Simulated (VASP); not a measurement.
# SrAl2H2 (P-3m1) in VASP: further runs

The runs below take SrAl2H2 through single point, with PBEsol.

Program: VASP 6.6.1. These are calculated values, not measurements. Logs are shortened: lines on timing, memory, paths and dates and some standing lists are left out, and cuts for length are marked.

## 1. The cell of the first run

The structure is trigonal, space group P-3m1 (No. 164). The conventional cell has a = 4.390 Å, b = 4.390 Å, c = 4.651 Å, α = 90.00°, β = 90.00°, γ = 120.00°. Sr (site symmetry -3m) is surrounded by 6 H at 2.57 Å. Al (site symmetry 3m) has 1 H at 1.68 Å as nearest neighbours. H (site symmetry 3m) has 1 Al at 1.68 Å as nearest neighbours.

## 2. Single point, PBEsol (strain -0.030 along x and y, -0.015 along z, atoms carried along)

Contents of INCAR:

```
PREC = Accurate
ENCUT = 520
EDIFF = 1E-6
ISMEAR = 0
SIGMA = 0.15
LREAL = F
LASPH = T
NELM = 80
ALGO = Normal
ISIF = 2
LWAVE = F
LCHARG = F
GGA = PS
NBANDS = 17
```

Contents of KPOINTS:

```
Automatic mesh
0
Gamma
  12 12 10
```

Contents of POSCAR:

```
SrAl2H2
1.0
    4.3895390008      0.0000000000      0.0000000000
   -2.1947695004      3.8014522856      0.0000000000
    0.0000000000      0.0000000000      4.6505790000
Sr Al H
1 2 2
Direct
    0.0000000000      0.0000000000      0.0000000000
    0.3333333333      0.6666666667      0.4589000000
    0.6666666667      0.3333333333      0.5411000000
    0.3333333333      0.6666666667      0.0976000000
    0.6666666667      0.3333333333      0.9024000000
```

Potentials or basis: VASP PAW PBE potentials, release 64 (Sr_sv, Al, H).

On the command line:

```sh
cat potpaw_PBE.64/Sr_sv/POTCAR potpaw_PBE.64/Al/POTCAR potpaw_PBE.64/H/POTCAR > POTCAR
mpirun -np 1 vasp_std > vasp.out
```

OUTCAR:

```text
PREC = Accurate
   ENCUT = 520
   EDIFF = 1E-6
   ISMEAR = 0
   LREAL = F
   LASPH = T
   NELM = 80
   ISIF = 2
   GGA = PS

 ion  position               nearest neighbor table
   1  0.000  0.000  0.000-   4 2.57   5 2.57   5 2.57   4 2.57   5 2.57   4 2.57   2 3.31   3 3.31
                             2 3.31   3 3.31   3 3.31   2 3.31   3 3.57   2 3.57   3 3.57   2 3.57
   2  0.333  0.667  0.459-   4 1.68   3 2.56   3 2.56   3 2.56   1 3.31   1 3.31   1 3.31   1 3.57
                             1 3.57   1 3.57
   3  0.667  0.333  0.541-   5 1.68   2 2.56   2 2.56   2 2.56   1 3.31   1 3.31   1 3.31   1 3.57
                             1 3.57   1 3.57
   4  0.333  0.667  0.098-   2 1.68   1 2.57   1 2.57   1 2.57
   5  0.667  0.333  0.902-   3 1.68   1 2.57   1 2.57   1 2.57

  LATTYP: Found a hexagonal cell.
 ALAT       =     4.3895390008
 C/A-ratio  =     1.0594686593

  Lattice vectors:

 A1 = (   4.3895390008,   0.0000000000,   0.0000000000)
 A2 = (  -2.1947695004,   3.8014522856,   0.0000000000)
 A3 = (   0.0000000000,   0.0000000000,   4.6505790000)

Analysis of symmetry for initial positions (statically):
=====================================================================
 Subroutine PRICEL returns:
 Original cell was already a primitive cell.

 Routine SETGRP: Setting up the symmetry group for a
 hexagonal supercell.

 Subroutine GETGRP returns: Found 12 space group operations
 (whereof 12 operations were pure point group operations)
 out of a pool of 24 trial point group operations.

The static configuration has the point symmetry D_3d.

Analysis of symmetry for dynamics (positions and initial velocities):
=====================================================================
 Subroutine PRICEL returns:
 Original cell was already a primitive cell.

 Routine SETGRP: Setting up the symmetry group for a
 hexagonal supercell.

 Subroutine GETGRP returns: Found 12 space group operations
 (whereof 12 operations were pure point group operations)
 out of a pool of 24 trial point group operations.

The dynamic configuration has the point symmetry D_3d.

 Subroutine INISYM returns: Found 12 space group operations
 (whereof 12 operations are pure point group operations),
 and found     1 'primitive' translations

----------------------------------------------------------------------------------------

                                     Primitive cell

  volume of cell :      77.6025

  direct lattice vectors                    reciprocal lattice vectors
     4.389539001  0.000000000  0.000000000     0.227814356  0.131528680  0.000000000
    -2.194769500  3.801452286  0.000000000     0.000000000  0.263057359  0.000000000
     0.000000000  0.000000000  4.650579000     0.000000000  0.000000000  0.215026989

  length of vectors
     4.389539001  4.389539001  4.650579000     0.263057359  0.263057359  0.215026989

  position of ions in fractional coordinates (direct lattice)
     0.000000000  0.000000000  0.000000000
     0.333333333  0.666666667  0.458900000
     0.666666667  0.333333333  0.541100000
     0.333333333  0.666666667  0.097600000
     0.666666667  0.333333333  0.902400000

  ion indices of the primitive-cell ions
   primitive index   ion index
                 1           1
                 2           2
                 3           3
                 4           4
                 5           5

----------------------------------------------------------------------------------------

 KPOINTS: Automatic mesh

Automatic generation of k-mesh.
 Grid dimensions read from file:
 generate k-points for:   12   12   10

 Generating k-lattice:

  Cartesian coordinates                     Fractional coordinates (reciprocal lattice)
     0.018984530  0.010960723  0.000000000     0.083333333  0.000000000  0.000000000
     0.000000000  0.021921447  0.000000000     0.000000000  0.083333333  0.000000000
     0.000000000  0.000000000  0.021502699     0.000000000  0.000000000  0.100000000

  Length of vectors
     0.021921447  0.021921447  0.021502699

  Shift w.r.t. Gamma in fractional coordinates (k-lattice)
     0.000000000  0.000000000  0.000000000

 Subroutine IBZKPT returns following result:
 ===========================================

 Found    162 irreducible k-points:

 Following reciprocal coordinates:
            Coordinates               Weight
  0.000000  0.000000  0.000000      1.000000
  0.083333 -0.000000  0.000000      6.000000
  0.166667  0.000000  0.000000      6.000000
  0.250000  0.000000  0.000000      6.000000
  0.333333  0.000000  0.000000      6.000000
  0.416667  0.000000  0.000000      6.000000
[... 16 lines left out ...]
  0.166667  0.000000  0.100000      6.000000
  0.000000  0.166667  0.100000      6.000000
 [... further k-points ...]
   k-points           NKPTS =    162   k-points in BZ     NKDIM =    162   number of bands    NBANDS=     17
   number of dos      NEDOS =    301   number of ions     NIONS =      5
   total plane-waves  NPLWV =  46656
   dimension x,y,z NGX =    36 NGY =   36 NGZ =   36
   dimension x,y,z NGXF=    72 NGYF=   72 NGZF=   72
   ions per type =               1   2   2
   NGX,Y,Z   is equivalent  to a cutoff of  13.63, 13.63, 12.87 a.u.
   NGXF,Y,Z  is equivalent  to a cutoff of  27.27, 27.27, 25.74 a.u.
 SYSTEM =  unknown system
   PREC   = accura    normal or accurate (medium, high low for compatibility)
   ISTART =      0    job   : 0-new  1-cont  2-samecut
   ICHARG =      2    charge: 1-file 2-atom 10-const
   ISPIN  =      1    spin polarized calculation?
   LNONCOLLINEAR =      F non collinear calculations
   LSORBIT =      F    spin-orbit coupling
   LASPH  =      T    aspherical Exc in radial PAW
   ENCUT  =  520.0 eV  38.22 Ry    6.18 a.u.   8.16  8.16  8.65*2*pi/ulx,y,z
   NELM   =     80;   NELMIN=  2; NELMDL= -5     # of ELM steps
   EDIFF  = 0.1E-05   stopping-criterion for ELM
   LREAL  =      F    real-space projection
   EDIFFG = 0.1E-04   stopping-criterion for IOM
   NSW    =      0    number of steps for IOM
   IBRION =     -1    ionic relax: 0-MD 1-quasi-New 2-CG
   NFREE  =      0    steps in history (QN), initial steepest desc. (CG)
   ISIF   =      2    stress and relaxation
   ISYM   =      2    0-nonsym 1-usesym 2-fastsym
   POTIM  = 0.5000    time-step for ionic-motion
   TEBEG  =    0.0;   TEEND  =   0.0 temperature during run
   PSTRESS=    0.0 pullay stress
   NELECT =      18.0000    total number of electrons
   NUPDOWN=      -1.0000    fix difference up-down
   EMIN   =  10.00;   EMAX   =-10.00  energy-range for DOS
   EFERMI =   0.00;   METHOD = LEGACY
   ISMEAR =     0;   SIGMA  =   0.15  broadening in eV -4-tet -1-fermi 0-gaus
   EFERMI_NEDOS =   21; number of points for ismear=-14 and -15
   IALGO  =     38    algorithm
   IMIX   =      4    mixing-type and parameters
     AMIX     =   0.40;   BMIX     =  1.00
     AMIX_MAG =   1.60;   BMIX_MAG =  1.00
  volume/ion in A,a.u.               =      15.52       104.74
  Fermi-wavevector in a.u.,A,eV,Ry     =   1.005867  1.900813 13.765942  1.011768
  Thomas-Fermi vector in A             =   2.138573
   LORBIT       =      0    0 simple, 1 ext, 2 COOP (PROOUT), +10 PAW based schemes
   GGA     = PS    functional components
   LHFCALC =     F    Hartree Fock is set to
   AEXX    =    0.0000 exact exchange contribution
   IVDW    =     0    specifies the selected vdW correction
   LEPSILON=     F    determine dielectric tensor
   LRPA    =     F    only Hartree local field effects (RPA)
 non-spin polarized calculation
 Gauss-broadening in eV      SIGMA  =   0.15
  energy-cutoff  :      520.00
  volume of cell :       77.60
 maximum number of plane-waves:      2123
 NGX is ok and might be reduce to    36
   NGX = 17   NGY = 17   NGZ = 17

 number of electron      17.9999999 magnetization

 Free energy of the ion-electron system (eV)
  ---------------------------------------------------
  ext. energy  EPLUGINS =         0.00000000
  ---------------------------------------------------
  free energy    TOTEN  =       -18.10819998 eV

  energy without entropy =      -18.10498983  energy(sigma->0) =      -18.10659491

 E-fermi :   4.4128     XC(G=0):  -9.4856

 val. band max:        4.3575272490   @ k =   0.0833  -0.0000   0.3000
 cond. band min:       4.4306245634   @ k =   0.0000   0.0000   0.3000
 fundamental gap:      0.0730973143
 Fermi energy:         4.4127952488

 k-point     1 :       0.0000    0.0000    0.0000
  band No.  band energies     occupation
      1     -30.9092      2.00000
      2     -13.0031      2.00000
      3     -12.9363      2.00000
      4     -12.9363      2.00000
      5      -4.5921      2.00000
      6       0.2459      2.00000
[... 9 lines left out ...]
     16       9.0746      0.00000
     17       9.0746      0.00000

 k-point     2 :       0.0833   -0.0000    0.0000
  band No.  band energies     occupation
      1     -30.9086      2.00000
      2     -13.0011      2.00000
      3     -12.9514      2.00000
      4     -12.9390      2.00000
      5      -4.5118      2.00000
      6       0.1199      2.00000
[... 9 lines left out ...]
     16       8.9844      0.00000
     17       9.2523      0.00000

 k-point     3 :       0.1667    0.0000    0.0000
  band No.  band energies     occupation
      1     -30.9070      2.00000
      2     -12.9962      2.00000
      3     -12.9915      2.00000
      4     -12.9461      2.00000
      5      -4.2783      2.00000
      6      -0.2133      2.00000
[... 9 lines left out ...]
     16       9.2845      0.00000
     17       9.7849      0.00000

 k-point     4 :       0.2500    0.0000    0.0000
  band No.  band energies     occupation
      1     -30.9047      2.00000
      2     -13.0463      2.00000
      3     -12.9882      2.00000
      4     -12.9559      2.00000
      5      -3.9122      2.00000
      6      -0.6646      2.00000
[... 9 lines left out ...]
     16       9.8106      0.00000
     17      10.5806      0.00000

 k-point     5 :       0.3333    0.0000    0.0000
  band No.  band energies     occupation
      1     -30.9024      2.00000
      2     -13.0990      2.00000
      3     -12.9807      2.00000
      4     -12.9657      2.00000
      5      -3.4450      2.00000
      6      -1.1680      2.00000
[... 9 lines left out ...]
     16      10.2291      0.00000
     17      11.0778      0.00000

 k-point     6 :       0.4167    0.0000    0.0000
  band No.  band energies     occupation
      1     -30.9007      2.00000
      2     -13.1368      2.00000
      3     -12.9753      2.00000
      4     -12.9728      2.00000
      5      -2.9232      2.00000
      6      -1.6897      2.00000
[... 9 lines left out ...]
     16      10.8752      0.00000
     17      11.9492      0.00000

 k-point     7 :       0.5000    0.0000    0.0000
  band No.  band energies     occupation
      1     -30.9001      2.00000
      2     -13.1505      2.00000
      3     -12.9754      2.00000
      4     -12.9733      2.00000
      5      -2.5375      2.00000
      6      -2.0702      2.00000
[... 9 lines left out ...]
     16      11.4156      0.00000
     17      12.4687      0.00000

 k-point     8 :       0.0833    0.0833    0.0000
  band No.  band energies     occupation
      1     -30.9075      2.00000
      2     -12.9974      2.00000
      3     -12.9784      2.00000
      4     -12.9447      2.00000
      5      -4.3549      2.00000
      6      -0.1076      2.00000
[... 9 lines left out ...]
     16       9.0333      0.00000
     17       9.3112      0.00000
[... 203 lines left out ...]
      1     -30.8989      2.00000
      2     -13.0794      2.00000
      3     -13.0794      2.00000
      4     -12.9698      2.00000
      5      -2.1105      2.00000
      6      -2.1105      2.00000
[... 9 lines left out ...]
     16      10.2928      0.00000
     17      11.6343      0.00000

 k-point    20 :       0.0000    0.0000    0.1000
  band No.  band energies     occupation
      1     -30.9091      2.00000
      2     -13.0112      2.00000
      3     -12.9358      2.00000
      4     -12.9358      2.00000
      5      -4.5180      2.00000
      6      -0.1406      2.00000
[... 9 lines left out ...]
     16       8.9418      0.00000
     17       8.9418      0.00000

 k-point    21 :       0.0833   -0.0000    0.1000
  band No.  band energies     occupation
      1     -30.9084      2.00000
      2     -13.0092      2.00000
      3     -12.9507      2.00000
      4     -12.9384      2.00000
      5      -4.4387      2.00000
      6      -0.1913      2.00000
[... 9 lines left out ...]
     16       8.9733      0.00000
     17       9.0519      0.00000

 k-point    22 :       0.0000    0.0833    0.1000
  band No.  band energies     occupation
      1     -30.9084      2.00000
      2     -13.0092      2.00000
      3     -12.9507      2.00000
      4     -12.9384      2.00000
      5      -4.4393      2.00000
      6      -0.1826      2.00000
[... 9 lines left out ...]
     16       8.8337      0.00000
     17       9.4200      0.00000

 k-point    23 :       0.1667    0.0000    0.1000
  band No.  band energies     occupation
      1     -30.9068      2.00000
      2     -13.0045      2.00000
      3     -12.9900      2.00000
      4     -12.9455      2.00000
      5      -4.2069      2.00000
      6      -0.3955      2.00000
[... 9 lines left out ...]
     16       9.2122      0.00000
     17       9.5835      0.00000

 k-point    24 :       0.0000    0.1667    0.1000
  band No.  band energies     occupation
      1     -30.9068      2.00000
      2     -13.0035      2.00000
      3     -12.9910      2.00000
      4     -12.9455      2.00000
      5      -4.2117      2.00000
      6      -0.3402      2.00000
[... 9 lines left out ...]
     16       9.3008      0.00000
     17       9.6611      0.00000

 [... further k-points ...]
[... 5 lines left out ...]
  --------------------------------------------------------------------------------------
  -------------------------------------------------------------------------------------
  Total        1.8523773      1.8523773      1.0262738      0.0000000     -0.0000000      0.0000000
  in kB       38.2441083     38.2441083     21.1884081      0.0000000     -0.0000000      0.0000000
  external PRESSURE =      32.5588749 kB  Pullay stress =       0.0000000 kB

 VOLUME and BASIS-vectors are now :
 -----------------------------------------------------------------------------
  energy-cutoff  :      520.00
  volume of cell :       77.60
      direct lattice vectors                 reciprocal lattice vectors
     4.389539001  0.000000000  0.000000000     0.227814356  0.131528680  0.000000000
    -2.194769500  3.801452286  0.000000000     0.000000000  0.263057359  0.000000000
     0.000000000  0.000000000  4.650579000     0.000000000  0.000000000  0.215026989

 POSITION                                       TOTAL-FORCE (eV/Angst)
 -----------------------------------------------------------------------------------
      0.00000      0.00000      0.00000        -0.000000      0.000000     -0.000000
     -0.00000      2.53430      2.13415         0.000000     -0.000000      0.295594
      2.19477      1.26715      2.51643         0.000000      0.000000     -0.295594
     -0.00000      2.53430      0.45390        -0.000000     -0.000000     -0.289784
      2.19477      1.26715      4.19668         0.000000      0.000000      0.289784
 -----------------------------------------------------------------------------------
    total drift:                               -0.000000      0.000000     -0.000000

  FREE ENERGIE OF THE ION-ELECTRON SYSTEM (eV)
  ---------------------------------------------------
  free  energy   TOTEN  =       -18.1081999810 eV

  energy  without entropy=      -18.1049898311  energy(sigma->0) =      -18.10659491
```

Wall time 90 s (1 thread of Intel Xeon 6975P-C (Granite Rapids), shared host); peak memory 0.36 GiB.

Results:

```yaml
Free_energy: -18.1082 eV
Pressure: 3.3 GPa
Largest_force: 0.296 eV/Å
Band_gap_on_the_k_mesh: none (metal or under the smearing width)
```

Forces on the atoms (eV/Å):
```
Sr   0.000  0.000  0.000
Al   0.000  0.000  0.296
Al   0.000  0.000 -0.296
H    0.000  0.000 -0.290
H    0.000  0.000  0.290
```

Stress tensor (GPa, compression positive):
```
3.82 0.00 0.00
0.00 3.82 0.00
0.00 0.00 2.12
```

Caveat: the PAW data sets were made with another functional, which shifts forces and pressure a little.

(Continued in part 2 of 2.)
